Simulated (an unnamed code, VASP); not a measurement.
## Cross-check of BiTeI between VASP and the unnamed code

One calculation is typed for both programs; each brings its own data sets and cutoff. How far apart do they land? The cell comes out of the VASP series on this material, whose earlier steps may have relaxed, scaled or displaced it; both programs get it as it stands.

Method: plane waves, with VASP 6.6.1 beside it; relaxation of cell and atoms at LDA and relaxation of cell and atoms at PBEsol with D4, in the unnamed code.

## 1. The structure

It takes space group P3m1 (No. 156, trigonal). Conventional cell: a = 4.305 Å, b = 4.305 Å, c = 6.668 Å, α = 90.00°, β = 90.00°, γ = 120.00°. Nearest to Bi lie 3 Te at 3.01 Å and 3 I at 3.24 Å. I has 3 Bi at 3.24 Å nearest. Nearest to Te lie 3 Bi at 3.01 Å. Farther neighbours and most contacts between anions are not listed.

Structure file:

```xyz
3
Lattice="4.3055 0.0000 0.0000 -2.1527 3.7286 0.0000 0.0000 0.0000 6.6681" Properties=species:S:1:pos:R:3 pbc="T T T"
Bi    0.0000    0.0000    6.1397
I     0.0000    2.4858    1.5515
Te    2.1527    1.2429    4.4401
```

## 2. VASP: relaxation of cell and atoms, LDA

The relaxed volume is the usual yardstick between codes: its relative difference is about their pressure difference at one cell divided by the bulk modulus.

Lines of VASP's logs that name or quote its potential files are left out.

Contents of INCAR:

```
SYSTEM = BiTeI
PREC = Accurate
ENCUT = 450
EDIFF = 1E-06
NELM = 100
ISMEAR = 0
SIGMA = 0.03
LREAL = .FALSE.
ALGO = Normal
GGA = CA
NBANDS = 20
LORBIT = 11
LWAVE = .FALSE.
LCHARG = .FALSE.
KPAR = 2
IBRION = 2
NSW = 50
ISIF = 3
EDIFFG = -0.004
```

Contents of POSCAR:

```
BiTeI
1.0
    4.3054696980      0.0000000000      0.0000000000
   -2.1527348490      3.7286461337      0.0000000000
    0.0000000000      0.0000000000      6.6681283276
Bi I Te
1 1 1
Direct
    0.0000000000      0.0000000000      0.9207565093
    0.3333333333      0.6666666667      0.2326671590
    0.6666666667      0.3333333333      0.6658763217
```

Contents of KPOINTS:

```
Automatic mesh
0
Gamma
6 6 4
0 0 0
```

The projector-augmented-wave data sets are Bi_d, I and Te (LDA family, release 64).

Launch:

```bash
$ mpirun -np 2 vasp_std
```

Numbers of over 12 decimals in the logs are rounded to 6 here.

Log:

```text
[banner, memory and clock lines left out]
running    2 mpi-ranks, on    1 nodes
 distrk:  each k-point on    1 cores,    2 groups
 distr:  one band on    1 cores,    1 groups

 POSCAR found type information on POSCAR BiI Te
 POSCAR found :  3 types and       3 ions
 LDA part: xc-table for (Slater(with rela. corr.)+CA(PZ))
 , standard interpolation
 POSCAR, INCAR and KPOINTS ok, starting setup
 FFT: planning ... GRIDC
 FFT: planning ... GRID_SOFT
 FFT: planning ... GRID
 WAVECAR not read
 entering main loop
       N       E                     dE             d eps       ncg     rms          rms(c)
DAV:   1     0.202971745128E+03    0.20297E+03   -0.11014E+04   960   0.122E+03
DAV:   2     0.679288502132E+01   -0.19618E+03   -0.18988E+03  1052   0.300E+02
DAV:   3    -0.109504246215E+02   -0.17743E+02   -0.17502E+02  1160   0.981E+01
DAV:   4    -0.115457550784E+02   -0.59533E+00   -0.59468E+00  1212   0.203E+01
DAV:   5    -0.115625659477E+02   -0.16811E-01   -0.16810E-01  1248   0.310E+00    0.561E+00
DAV:   6    -0.113844636927E+02    0.17810E+00   -0.61760E-01  1252   0.440E+00    0.400E+00
DAV:   7    -0.113769557007E+02    0.75080E-02   -0.10620E-01  1136   0.151E+00    0.135E+00
DAV:   8    -0.113759608877E+02    0.99481E-03   -0.94584E-03  1100   0.661E-01    0.350E-01
DAV:   9    -0.113758169160E+02    0.14397E-03   -0.12339E-03  1120   0.216E-01    0.121E-01
DAV:  10    -0.113758216732E+02   -0.47572E-05   -0.14304E-04  1104   0.645E-02    0.289E-02
DAV:  11    -0.113758236887E+02   -0.20155E-05   -0.12977E-05  1504   0.209E-02    0.134E-02
DAV:  12    -0.113758239239E+02   -0.23521E-06   -0.60495E-07   672   0.467E-03
   1 F= -.11375824E+02 E0= -.11375824E+02  d E =-.113758E+02
 curvature:   0.00 expect dE= 0.000E+00 dE for cont linesearch  0.000E+00
 trial: gam= 0.00000 g(F)=  0.692E-06 g(S)=  0.944E-08 ort = 0.000E+00 (trialstep = 0.100E+01)
 search vector abs. value=  0.702E-06
 reached required accuracy - stopping structural energy minimisation
```

Parts of OUTCAR (step 2):

```text
ion  position               nearest neighbor table
   1  0.000  0.000  0.921-   3 3.01   3 3.01   3 3.01   2 3.24   2 3.24   2 3.24
   2  0.333  0.667  0.233-   1 3.24   1 3.24   1 3.24
   3  0.667  0.333  0.666-   1 3.01   1 3.01   1 3.01

  LATTYP: Found a hexagonal cell.
 ALAT       =     4.3054696980
 C/A-ratio  =     1.5487574633

 Subroutine GETGRP returns: Found  6 space group operations
 (whereof  6 operations were pure point group operations)

The static configuration has the point symmetry C_3v.

 Found     24 irreducible k-points:

   k-points           NKPTS =     24   k-points in BZ     NKDIM =     24   number of bands    NBANDS=     20

   dimension x,y,z NGX =    30 NGY =   30 NGZ =   48
   dimension x,y,z NGXF=    60 NGYF=   60 NGZF=   96

   ENCUT  =  450.0 eV  33.07 Ry    5.75 a.u.   7.45  7.45 11.53*2*pi/ulx,y,z

   NELECT =      28.0000    total number of electrons

 k-points in reciprocal lattice and weights: Automatic mesh
   0.00000000  0.00000000  0.00000000       0.007
   0.16666667 -0.00000000  0.00000000       0.042
   0.33333333 -0.00000000  0.00000000       0.042
   0.50000000 -0.00000000  0.00000000       0.021
   0.16666667  0.16666667  0.00000000       0.042
   0.33333333  0.16666667  0.00000000       0.083
   0.33333333  0.33333333  0.00000000       0.014
   0.00000000  0.00000000  0.25000000       0.014
   0.16666667 -0.00000000  0.25000000       0.042
[...]
0.33333333  0.16666667  0.50000000       0.083
   0.33333333  0.33333333  0.50000000       0.014

 average (electrostatic) potential at core
       1-106.0492       2 -91.2207       3 -89.7797

 E-fermi :   5.1419

 k-point     1 :       0.0000    0.0000    0.0000
  band No.  band energies     occupation
    ...
     10       3.4509      2.00000
     11       3.4509      2.00000
     12       3.8966      2.00000
     13       3.8966      2.00000
     14       4.0511      2.00000
     15       6.4882      0.00000
     16       6.9516      0.00000
     17       6.9516      0.00000
     18      10.6603      0.00000
     19      11.1856      0.00000
    ...

 k-point     2 :       0.1667   -0.0000    0.0000
  band No.  band energies     occupation
    ...
     10       2.5241      2.00000
     11       2.8518      2.00000
     12       4.1176      2.00000
     13       4.1689      2.00000
     14       4.6215      2.00000
     15       6.4766      0.00000
     16       7.1027      0.00000
     17       7.1206      0.00000
     18      10.1058      0.00000
     19      11.0232      0.00000
    ...

 k-point     3 :       0.3333   -0.0000    0.0000
  band No.  band energies     occupation
    ...
     10       1.5243      2.00000
     11       2.2083      2.00000
     12       3.1053      2.00000
     13       4.0729      2.00000
     14       4.4903      2.00000
     15       6.4485      0.00000
     16       7.2557      0.00000
     17       8.2716      0.00000
     18       9.0952      0.00000
     19      11.9180      0.00000
    ...

  Total        0.0001205      0.0001205      0.0007468      0.0000000      0.0000000      0.0000000
  in kB        0.0018036      0.0018036      0.0111775      0.0000000      0.0000000      0.0000000
  external PRESSURE =       0.0049282 kB  Pullay stress =       0.0000000 kB

  energy-cutoff  :      450.00
  volume of cell :      107.05
      direct lattice vectors                 reciprocal lattice vectors
     4.305469698  0.000000000  0.000000000     0.232262696  0.134096930  0.000000000
    -2.152734849  3.728646134  0.000000000     0.000000000  0.268193860  0.000000000
     0.000000000  0.000000000  6.668128328     0.000000000  0.000000000  0.149967120

 POSITION                                       TOTAL-FORCE (eV/Angst)
 -----------------------------------------------------------------------------------
      0.00000      0.00000      6.13972         0.000000     -0.000000     -0.001851
     -0.00000      2.48576      1.55145        -0.000000      0.000000      0.003071
      2.15273      1.24288      4.44015         0.000000      0.000000     -0.001220
 -----------------------------------------------------------------------------------
    total drift:                               -0.000000     -0.000000     -0.000167

  FREE ENERGIE OF THE ION-ELECTRON SYSTEM (eV)
  ---------------------------------------------------
  free  energy   TOTEN  =       -11.3758239239 eV

  energy  without entropy=      -11.3758239239  energy(sigma->0) =      -11.37582392

 reached required accuracy - stopping structural energy minimisation

 total charge
# of ion       s       p       d       tot
------------------------------------------
    1        1.613   1.132   9.950  12.696
    2        1.527   2.738   0.017   4.283
    3        1.410   1.932   0.026   3.368
--------------------------------------------------
tot          4.551   5.803   9.994  20.347

[... 3 further parts left out ...]
```

CONTCAR:

```
BiTeI
   1.00000000000000
     4.3054696979999996    0.0000000000000000    0.0000000000000000
    -2.1527348489999998    3.7286461336999999    0.0000000000000000
     0.0000000000000000    0.0000000000000000    6.6681283275999998
  Bi              I               Te
     1     1     1
Direct
     0.0000000000000000    0.0000000000000000    0.9207565092999985
     0.3333333332999970    0.6666666667000030    0.2326671590000018
     0.6666666667000030    0.3333333332999970    0.6658763216999972
```

The run keeps the 6 symmetry operations of its start, so it cannot find a distortion of lower symmetry.

## 3. The unnamed code: relaxation of cell and atoms, LDA

The unnamed code runs on its default PAW (the set named soft_2) files.

The same cell, functional (in two slightly different forms), mesh and smearing now go to the unnamed code, which takes its cutoff from its data sets.

Contents of input.yaml:

```yaml
crystal:
  lattice:
    - [4.305469698, 0.0, 0.0]
    - [-2.152734849, 3.7286461337, 0.0]
    - [0.0, 0.0, 6.6681283276]
  atoms:
    - { symbol: Bi, position: [0.0, 0.0, 0.9207565093] }
    - { symbol: I, position: [0.3333333333, 0.6666666667, 0.232667159] }
    - { symbol: Te, position: [0.6666666667, 0.3333333333, 0.6658763217] }
hamiltonian:
  xc: lda
  pseudopotentials: { kind: paw }
kpoints:
  mp_grid: { grid: [6, 6, 4] }
scf:
  occupations: { method: gaussian, width: 0.03 }
relax:
  f_tol: 0.01
  max_steps: 60
  cell: { stress_tol: 0.05 }
output:
  forces: true
  stress: true
  write_density: true
  write_potential: true
  elf: true
  volumetric_format: npy
```

Launch:

```bash
$ dft run input.yaml --threads 4 --pin off --max-ram 9216MiB --backend cpu --events-out ev --progress --plain --runs-dir out
```

Log:

```text
Engine: dft, aarch64-unknown-linux-gnu
Pseudopotentials: kind: paw
Pseudopotential: Bi, paw, valence charge 15, recommended cutoff 420 eV (normal), Bi.paw
Pseudopotential: I, paw, valence charge 17, recommended cutoff 420 eV (normal), I.paw
Pseudopotential: Te, paw, valence charge 16, recommended cutoff 420 eV (normal), Te.paw
Functional definition: SPW92
  exchange = slater_x
  correlation = pw_c
Crystal: 3 atoms, lattice volume = 107.047 Å³
Basis set: ecut = 420 eV, 2093 PW (Γ)
Bands: 29, of which v1, the nominal top of the filled ones, is band 24 counted from 1 (23 counted from 0)
Symmetry: 6 space group operations
Space group: P3m1 (ITA 156), of the structure as read, at distance tolerance 4.7e-5 Å
k-points: 24 of 144 (time reversal used)
Non-local potential: Bi, projectors of the file, l = 0: 2, l = 1: 2, l = 2: 2, l = 3: 2
Non-local potential: I, projectors of the file, l = 0: 2, l = 1: 2, l = 2: 2, l = 3: 2
Non-local potential: Te, projectors of the file, l = 0: 2, l = 1: 2, l = 2: 2, l = 3: 2
PAW form: soft (Blöchl's): semilocal exchange-correlation on the pseudo side does not see the compensation charge
PAW frozen core: Bi, regenerated for the run's functional, and the local potential with it (the file was generated under x = pbe(κ = 0.804, μ = 0.219515), c = pbe(β = 0.066725))
PAW frozen core: I, regenerated for the run's functional, and the local potential with it (the file was generated under x = pbe(κ = 0.804, μ = 0.219515), c = pbe(β = 0.066725))
PAW frozen core: Te, regenerated for the run's functional, and the local potential with it (the file was generated under x = pbe(κ = 0.804, μ = 0.219515), c = pbe(β = 0.066725))
PAW one-centre angular grid: Bi, 590 points (default); XC on 64 Gauss nodes
PAW one-centre angular grid: I, 590 points (default); XC on 64 Gauss nodes
PAW one-centre angular grid: Te, 590 points (default); XC on 64 Gauss nodes
Initial density: superposition of atomic densities (neutral atoms: chi_scale 0, normalization atom), corrected by the library's trained network
Initial wavefunctions: pseudopotential atomic-orbital guess
Functional: x = slater, c = lda
SCF iter   1: F=—  HF=-26269.918381 eV  |F-HF|=—  |Δ(HF+E_count)|=         —  Δρ=4.02e-3  dr2=1.01e-2  ethr=1.77e-3  ⟨swp⟩=8.2  Hψ=3558  notcnv=0
preconditioner: auto → Resta (q_TF=auto, 2.387 Å⁻¹)  ε∞=3.8  [insulator: Δε(μ)=0.993 eV  Ē_g=9.053 eV  σ=0.030 eV  W_gap=1.00  n_scr=22 (ndim 8)  ℏωp=15.2 eV  f_vac=0.034  D(μ)=0.00/eV (n_scr^D=0)  ε∞_Penn≈3.8]
SCF iter   2: F=—  HF=-26269.914662 eV  |F-HF|=—  |Δ(HF+E_count)|=   3.72e-3  Δρ=2.17e-3  dr2=2.31e-3  ethr=2.10e-5  ⟨swp⟩=2.2  Hψ=1419  notcnv=0  defer=19
SCF iter   3: F=—  HF=-26269.914304 eV  |F-HF|=—  |Δ(HF+E_count)|=   3.59e-4  Δρ=3.90e-4  dr2=2.49e-4  ethr=4.81e-6  ⟨swp⟩=2.8  Hψ=1311  notcnv=0  defer=19
SCF iter   4: F=—  HF=-26269.914261 eV  |F-HF|=—  |Δ(HF+E_count)|=   4.31e-5  Δρ=1.28e-4  dr2=2.05e-5  ethr=5.18e-7  ⟨swp⟩=2.1  Hψ=890  notcnv=0  defer=19
SCF iter   5: F=—  HF=-26269.914261 eV  |F-HF|=—  |Δ(HF+E_count)|=   1.36e-7  Δρ=2.98e-5  dr2=1.27e-6  ethr=4.28e-8  ⟨swp⟩=2.5  Hψ=1126  notcnv=0  defer=19
SCF iter   6: F=—  HF=-26269.914261 eV  |F-HF|=—  |Δ(HF+E_count)|=   6.54e-8  Δρ=9.68e-6  dr2=1.54e-7  ethr=2.65e-9  ⟨swp⟩=2.0  Hψ=1128  notcnv=0  defer=19
SCF iter   7: F=-26269.914261 eV  HF=-26269.914261 eV  |F-HF|=5.11e-9  |Δ(HF+E_count)|=   4.54e-8  Δρ=2.66e-6  dr2=2.31e-8  ethr=2.08e-10  ⟨swp⟩=9.2  Hψ=4763  notcnv=0
SCF 1 converged in 7 iterations: F = -26269.914261 eV  dr2 = 2.31e-8
  greatest PAW one-centre occupation: 1.000 electrons in one spin orbital (limit 2), on the I atom at site 1 (counted from 0), in its partial waves of l = 2
relax step   1: F+E_penalty+E_count = -26269.91426066 eV  Δ(F+E_penalty+E_count) = +0.000e0 eV  max|allowed force component| = 3.853e-2 eV/Å  Δτ_max = 0.0000 Å  P = -0.133 GPa  Ω = 107.047 Å³  (7 SCF iters, dr2 threshold 1.00e-7 eV, accepted)
[...]
relax step   2: F+E_penalty+E_count = -26269.91431801 eV  Δ(F+E_penalty+E_count) = -5.735e-5 eV  max|allowed force component| = 4.625e-2 eV/Å  Δτ_max = 0.0054 Å  P = +0.104 GPa  Ω = 106.707 Å³  energy of the carried Pulay correction = +6.643e-5 eV  (4 SCF iters, dr2 threshold 9.28e-8 eV, rejected (line search))
[...]
relax step   3: F+E_penalty+E_count = -26269.91445974 eV  Δ(F+E_penalty+E_count) = -1.991e-4 eV  max|allowed force component| = 1.297e-3 eV/Å  Δτ_max = 0.0022 Å  P = -0.008 GPa  Ω = 106.843 Å³  energy of the carried Pulay correction = +3.997e-5 eV  (7 SCF iters, accepted)
[...]
relax step   4: F+E_penalty+E_count = -26269.91440266 eV  Δ(F+E_penalty+E_count) = +5.709e-5 eV  max|allowed force component| = 1.294e-3 eV/Å  Δτ_max = 0.0000 Å  P = -0.008 GPa  Ω = 106.843 Å³  stress off target by 9.00e-3 GPa  SCF on the basis re-selected at this cell (its energy is not comparable with the rows above)  (4 SCF iters)
basis re-selected at this cell: Δ(F+E_penalty+E_count) = +5.709e-5 eV, ΔP = +0.000 GPa vs the last step (what re-selecting the basis moved, of the pressure what is left beyond the Pulay correction that the steps carried, after the strain that the cell walked since its last selection, with what the two solves' SCF thresholds leave and, on support functions, any second-order correction that the steps lacked; it is no m [...]
SCF converged after 4 iterations
Free energy (F): -26269.914403 eV
Harris-Foulkes:  -26269.914403 eV  (|F-HF|=0.00e0)
Internal energy: -26269.914403 eV  (E = F + TS)
E sigma→0 (E₀):  -26269.914403 eV
Fermi energy:    8.281849 eV
--- Per-component energies (eV) ---
  E_band       = -756.293264
  E_kinetic    = 674.602115
  E_local      = -4832.125824  (includes V_loc(G=0)·N_el)
  E_nonlocal   = 174.154666
  E_hartree    = 2348.073450
  E_xc         = -402.833753
  E_vxc        = -379.511344  (∫ρ·V_xc dr)
  E_paw        = -19521.520228  (= ΣΔE_a)
  E_vpaw       = -1089.559298  (= ΣTr[D̂ρ^β])
  E_aug_tail   = -0.000648  (compensation charges beyond the density's cutoff)
  E_ewald      = -4711.719172
  E_core_change = 1.454991  (= ΣΔE_core)
  E_smearing   = -0.000000  (= −TS)
  E_closure    = -0.000000  (closes the sum)
  Σ components = -26269.914403   (vs F -26269.914403, Δ=0.00e0)
--- Forces (eV/Å), atoms counted from 1 ---
  atom   1  Bi    -0.00000000    -0.00000000    -0.00129393
  atom   2  I     -0.00000000     0.00000000     0.00039925
  atom   3  Te     0.00000000     0.00000000     0.00089471
  max |Σ_I F_I| component: 3.19e-8 eV/Å
--- Stress (GPa, compression-positive) ---
       -0.008997      -0.000000       0.000000
       -0.000000      -0.008997      -0.000000
        0.000000      -0.000000      -0.007279
  P = ⅓ Tr σ = -0.0084 GPa (-0.084 kbar)
--- Band table (eV; the first three rows and the last of 24) ---
  k-point 0: bands = [... 20 lower, 6.2877, 6.7295, 6.7295, 6.8710, 9.3307, 9.7904, 9.7904, 13.5190, ... 1 higher]
  k-point 1: bands = [... 20 lower, 6.2022, 6.8925, 6.8925, 7.3488, 9.0921, 9.5981, 9.5981, 13.1817, ... 1 higher]
  k-point 2: bands = [... 20 lower, 6.1440, 7.0382, 7.0382, 7.7746, 8.7891, 9.4055, 9.4055, 12.8886, ... 1 higher]
  k-point 23: bands = [... 20 lower, 3.7723, 6.7114, 6.9525, 7.2674, 9.4773, 10.0040, 10.4495, 14.3019, ... 1 higher]
--- Relaxed structure (3 steps of the walk, 2 accepted, 1 SCFs on fresh bases) ---
  F+E_penalty+E_count = -26269.91440266 eV   max|allowed force component| = 1.294e-3 eV/Å   (the final SCF, on the basis selected at the relaxed cell)
  cell:  # Å, volume = 106.8425 Å³
    - [4.302625, 0.0, 0]
    - [-2.151313, 3.726183, -1.729636879839683e-19]
    - [0, -3.09319797625523e-19, 6.664175]
  atoms:
    - { symbol: Bi, position: [0, 0, 0.920553] }
    - { symbol: I, position: [0.333333, 0.666667, 0.232537] }
    - { symbol: Te, position: [0.666667, 0.333333, 0.666209] }
```

Wall time 14 s (4 threads of Arm Neoverse N1, shared host); peak memory 0.43 GiB; 52 s of CPU time.

## 4. Differences

Known differences besides the PAW data sets themselves: the two LDA forms differ slightly; both relaxations stop at a tolerance, which leaves soft axes loose, and VASP keeps its plane-wave basis; the data sets hold 48 valence electrons in the unnamed code (default PAW (the set named soft_2) files) and 28 in VASP; the cutoff is 420 eV in the unnamed code and 450 eV in VASP; the unnamed code makes its cores anew for this functional, VASP keeps those of its LDA data sets; the unnamed code adds a Pulay correction to the stress that steers its cell, VASP none. Total energies have different zeros and are not compared.

The two programs side by side:

```
                                         quantity  unnamed   VASP  difference
                                      volume (Å³)  106.84  107.05     -0.19 %
edge a after relaxation, in the typed setting (Å)   4.303   4.306     -0.07 %
edge c after relaxation, in the typed setting (Å)   6.664   6.668     -0.06 %
```

The walks stopped with -0.01 GPa left in the unnamed code and 0.00 GPa in VASP; each walk ends within a tolerance, so the volume difference is uncertain by about these residues over the bulk modulus, most in soft cells.

(Continued in part 2 of 2.)

[Lines on the potential files, build, host, timing and source positions are cut from VASP's logs without a mark.]

[Logs are printed without paths, hosts, clocks, repeated set-up lines and the standing remarks that a program may print on its own settings, such as how far it seeks lower states.]

[Hosts, paths, dates, database ids (printed as entryN), source tags and the programs' standing remarks are cut or masked in the printed files.]
